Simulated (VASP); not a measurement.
# Ca3Pb (Pm-3m) in VASP: single point with PBEsol

Aim: the single point of Ca3Pb with PBEsol.

Everything below comes from runs of VASP 6.6.1. Logs are shortened: lines on timing, memory, paths and dates and some standing lists are left out, and cuts for length are marked.

**1. The cell of the first run**

It takes space group Pm-3m (No. 221, cubic). Conventional cell: a = 5.050 Å, b = 5.050 Å, c = 5.050 Å, α = 90.00°, β = 90.00°, γ = 90.00°. Within 4.7 Å of Ca (site symmetry 4/mmm) lie 8 Ca at 3.57 Å and 4 Pb at 3.57 Å. Within 4.7 Å of Pb (site symmetry m-3m) lie 12 Ca at 3.57 Å.

**2. Single point, PBEsol, non-collinear spin, zero start, spin-orbit coupling**

INCAR

```
PREC = Accurate
ENCUT = 520
EDIFF = 1E-7
ISMEAR = -1
SIGMA = 0.05
LREAL = F
LASPH = T
NELM = 150
ALGO = Normal
ISIF = 2
LWAVE = F
LCHARG = F
MAGMOM = 0 0 0 0 0 0 0 0 0 0 0 0
LORBIT = 11
LSORBIT = T
GGA_COMPAT = F
LORBMOM = T
GGA = PS
NBANDS = 58
```

KPOINTS

```
regular mesh
0
Gamma
  4 4 4
```

POSCAR

```
Ca3Pb
1.0
    5.0498575600      0.0000000000      0.0000000000
    0.0000000000      5.0498575600      0.0000000000
    0.0000000000      0.0000000000      5.0498575600
Ca Pb
3 1
Direct
    0.0000000000      0.5000000000      0.5000000000
    0.5000000000      0.5000000000      0.0000000000
    0.5000000000      0.0000000000      0.5000000000
    0.0000000000      0.0000000000      0.0000000000
```

Potentials or basis: VASP PAW PBE potentials, release 64 (Ca_sv, Pb_d).

Started as:

```
> cat potpaw_PBE.64/Ca_sv/POTCAR potpaw_PBE.64/Pb_d/POTCAR > POTCAR
> mpirun -np 1 vasp_ncl > vasp.out
```

OUTCAR:

```text
PREC = Accurate
   ENCUT = 520
   EDIFF = 1E-7
   ISMEAR = -1
   LREAL = F
   LASPH = T
   NELM = 150
   ISIF = 2
   LORBIT = 11
   LSORBIT = T
   GGA = PS

 ion  position               nearest neighbor table
   1  0.000  0.500  0.500-   4 3.57   4 3.57   4 3.57   4 3.57
   2  0.500  0.500  0.000-   4 3.57   4 3.57   4 3.57   4 3.57
   3  0.500  0.000  0.500-   4 3.57   4 3.57   4 3.57   4 3.57
   4  0.000  0.000  0.000-   1 3.57   2 3.57   3 3.57   1 3.57   3 3.57   1 3.57   2 3.57   1 3.57
                             2 3.57   3 3.57   3 3.57   2 3.57

  LATTYP: Found a simple cubic cell.
 ALAT       =     5.0498575600

  Lattice vectors:

 A1 = (   5.0498575600,   0.0000000000,   0.0000000000)
 A2 = (   0.0000000000,   5.0498575600,   0.0000000000)
 A3 = (   0.0000000000,   0.0000000000,   5.0498575600)

Analysis of symmetry for initial positions (statically):
=====================================================================
 Subroutine PRICEL returns:
 Original cell was already a primitive cell.

 Routine SETGRP: Setting up the symmetry group for a
 simple cubic supercell.

 Subroutine GETGRP returns: Found 48 space group operations
 (whereof 48 operations were pure point group operations)
 out of a pool of 48 trial point group operations.

The static configuration has the point symmetry O_h .

Analysis of symmetry for dynamics (positions and initial velocities):
=====================================================================
 Subroutine PRICEL returns:
 Original cell was already a primitive cell.

 Routine SETGRP: Setting up the symmetry group for a
 simple cubic supercell.

 Subroutine GETGRP returns: Found 48 space group operations
 (whereof 48 operations were pure point group operations)
 out of a pool of 48 trial point group operations.

The dynamic configuration has the point symmetry O_h .

Analysis of structural, dynamic, and magnetic symmetry:
=====================================================================
 Subroutine PRICEL returns:
 Original cell was already a primitive cell.

 Routine SETGRP: Setting up the symmetry group for a
 simple cubic supercell.

 Subroutine GETGRP returns: Found 48 space group operations
 (whereof 48 operations were pure point group operations)
 out of a pool of 48 trial point group operations.

The overall configuration has the point symmetry O_h .

 Subroutine INISYM returns: Found 48 space group operations
[... 762 lines left out ...]
 -----------------------------------------------------------------------------------
    total drift:                               -0.000000      0.000000     -0.000000

  FREE ENERGIE OF THE ION-ELECTRON SYSTEM (eV)
  ---------------------------------------------------
  free  energy   TOTEN  =       -12.5686435216 eV

  energy  without entropy=      -12.5651251273  energy(sigma->0) =      -12.56688432

 orbital moment (x)

 # of ion     p       d       tot
 ----------------------------------------
  1        -0.000   0.000   0.000
  2        -0.000   0.000   0.000
  3         0.000  -0.000  -0.000
  4        -0.000  -0.000  -0.000
 ----------------------------------------
           -0.000  -0.000  -0.000

 orbital moment (y)

 # of ion     p       d       tot
 ----------------------------------------
  1        -0.000   0.000   0.000
  2        -0.000   0.000   0.000
  3         0.000  -0.000  -0.000
  4         0.000   0.000   0.000
 ----------------------------------------
            0.000   0.000   0.000

 orbital moment (z)

 # of ion     p       d       tot
 ----------------------------------------
  1        -0.000  -0.000  -0.000
  2         0.000   0.000   0.000
  3        -0.000  -0.000  -0.000
  4         0.000   0.000   0.000
 ----------------------------------------
           -0.000  -0.000  -0.000

 Spin-Orbit-Coupling matrix elements

 Ion:    1  E_soc:     -0.0061393
 l=   1
     0.0000000    -0.0010431    -0.0009690
    -0.0010431     0.0000000    -0.0009690
    -0.0009690    -0.0009690     0.0000000
 l=   2
     0.0000000    -0.0000154     0.0000000     0.0000002    -0.0000081
    -0.0000154     0.0000000    -0.0000313    -0.0000154    -0.0000104
     0.0000000    -0.0000313     0.0000000     0.0000035     0.0000000
     0.0000002    -0.0000154     0.0000035     0.0000000    -0.0000117
    -0.0000081    -0.0000104     0.0000000    -0.0000117     0.0000000
 l=   3
     0.0000000     0.0000000     0.0000000     0.0000000     0.0000000     0.0000000     0.0000000
     0.0000000     0.0000000     0.0000000     0.0000000     0.0000000     0.0000000     0.0000000
     0.0000000     0.0000000     0.0000000     0.0000000     0.0000000     0.0000000     0.0000000
     0.0000000     0.0000000     0.0000000     0.0000000     0.0000000     0.0000000     0.0000000
[... 49 lines left out ...]
 l=   2
     0.0000000    -0.0139510     0.0000000    -0.0139510    -0.0556497
    -0.0139510     0.0000000    -0.0417372    -0.0139510    -0.0139124
     0.0000000    -0.0417372     0.0000000    -0.0417372     0.0000000
    -0.0139510    -0.0139510    -0.0417372     0.0000000    -0.0139124
    -0.0556497    -0.0139124     0.0000000    -0.0139124     0.0000000
 l=   3
     0.0000000     0.0000000     0.0000000     0.0000000     0.0000000     0.0000000     0.0000000
     0.0000000     0.0000000     0.0000000     0.0000000     0.0000000     0.0000000     0.0000000
     0.0000000     0.0000000     0.0000000     0.0000000     0.0000000     0.0000000     0.0000000
     0.0000000     0.0000000     0.0000000     0.0000000     0.0000000     0.0000000     0.0000000
     0.0000000     0.0000000     0.0000000     0.0000000     0.0000000     0.0000000     0.0000000
     0.0000000     0.0000000     0.0000000     0.0000000     0.0000000     0.0000000     0.0000000
     0.0000000     0.0000000     0.0000000     0.0000000     0.0000000     0.0000000     0.0000000

 total charge

# of ion       s       p       d       tot
------------------------------------------
    1        2.067   5.836   0.229   8.132
    2        2.067   5.836   0.229   8.132
    3        2.067   5.836   0.229   8.132
    4        1.235   1.079   9.767  12.081
--------------------------------------------------
tot          7.436  18.586  10.454  36.476

 magnetization (x)

# of ion       s       p       d       tot
------------------------------------------
    1       -0.000   0.000   0.000  -0.000
    2        0.000   0.000  -0.000   0.000
    3       -0.000   0.000  -0.000  -0.000
    4        0.000   0.000   0.000   0.000
--------------------------------------------------
tot          0.000   0.000  -0.000  -0.000

 magnetization (y)

# of ion       s       p       d       tot
------------------------------------------
    1        0.000  -0.000   0.000   0.000
    2       -0.000  -0.000   0.000  -0.000
    3        0.000  -0.000   0.000   0.000
    4       -0.000   0.000  -0.000   0.000
--------------------------------------------------
tot          0.000   0.000   0.000   0.000

 magnetization (z)

# of ion       s       p       d       tot
------------------------------------------
    1       -0.000  -0.000   0.000  -0.000
    2       -0.000  -0.000   0.000  -0.000
    3       -0.000   0.000   0.000  -0.000
    4        0.000   0.000  -0.000   0.000
--------------------------------------------------
tot         -0.000   0.000   0.000  -0.000
```

OSZICAR:

```text
N       E                     dE             d eps       ncg     rms          rms(c)
DAV:   1     0.531288722182E+03    0.53129E+03   -0.20950E+04  1160   0.152E+03
DAV:   2     0.290651621902E+02   -0.50222E+03   -0.49101E+03  1174   0.474E+02
DAV:   3    -0.809067784325E+01   -0.37156E+02   -0.36188E+02  1694   0.137E+02
DAV:   4    -0.122916820145E+02   -0.42010E+01   -0.41483E+01  1800   0.379E+01
DAV:   5    -0.126939782995E+02   -0.40230E+00   -0.40181E+00  2104   0.929E+00    0.547E+00
DAV:   6    -0.126117051554E+02    0.82273E-01   -0.23798E-01  1824   0.370E+00    0.299E+00
DAV:   7    -0.125678704889E+02    0.43835E-01   -0.10487E-01  1664   0.303E+00    0.583E-01
DAV:   8    -0.125682646280E+02   -0.39414E-03   -0.74678E-03  2160   0.422E-01    0.192E-01
DAV:   9    -0.125685880133E+02   -0.32339E-03   -0.12121E-03  1648   0.255E-01    0.656E-02
DAV:  10    -0.125686349153E+02   -0.46902E-04   -0.13736E-04  1896   0.658E-02    0.200E-02
DAV:  11    -0.125686452793E+02   -0.10364E-04   -0.22624E-05  1504   0.448E-02    0.962E-03
DAV:  12    -0.125686434778E+02    0.18015E-05   -0.38037E-06  1696   0.957E-03    0.240E-03
DAV:  13    -0.125686433045E+02    0.17330E-06   -0.63695E-07  1280   0.339E-03    0.154E-03
DAV:  14    -0.125686434365E+02   -0.13208E-06   -0.49707E-08   992   0.183E-03    0.623E-04
DAV:  15    -0.125686435216E+02   -0.85104E-07   -0.59070E-08  1032   0.140E-03
   1 F= -.12568644E+02 E0= -.12566884E+02  d E =-.351839E-02  mag=    -0.0000     0.0000     0.0000
```

Wall time 4.3 min (1 thread of Intel Xeon Platinum 8175M at 2.50GHz (Skylake/Cascade Lake), shared host); peak memory 0.52 GiB.

Results:

- Free energy: -12.5686 eV
- Pressure: -1.1 GPa
- Net moment: 0.00 μB per cell
- Valence electrons inside the program's atomic spheres: Ca 8.13; Pb 12.08

Moments on the atoms (μB; x, y, z):
```
Ca  0.00 0.00 0.00
Ca  0.00 0.00 0.00
Ca  0.00 0.00 0.00
Pb  0.00 0.00 0.00
```

Caveat: the PAW data sets were made with another functional, which shifts forces and pressure a little.
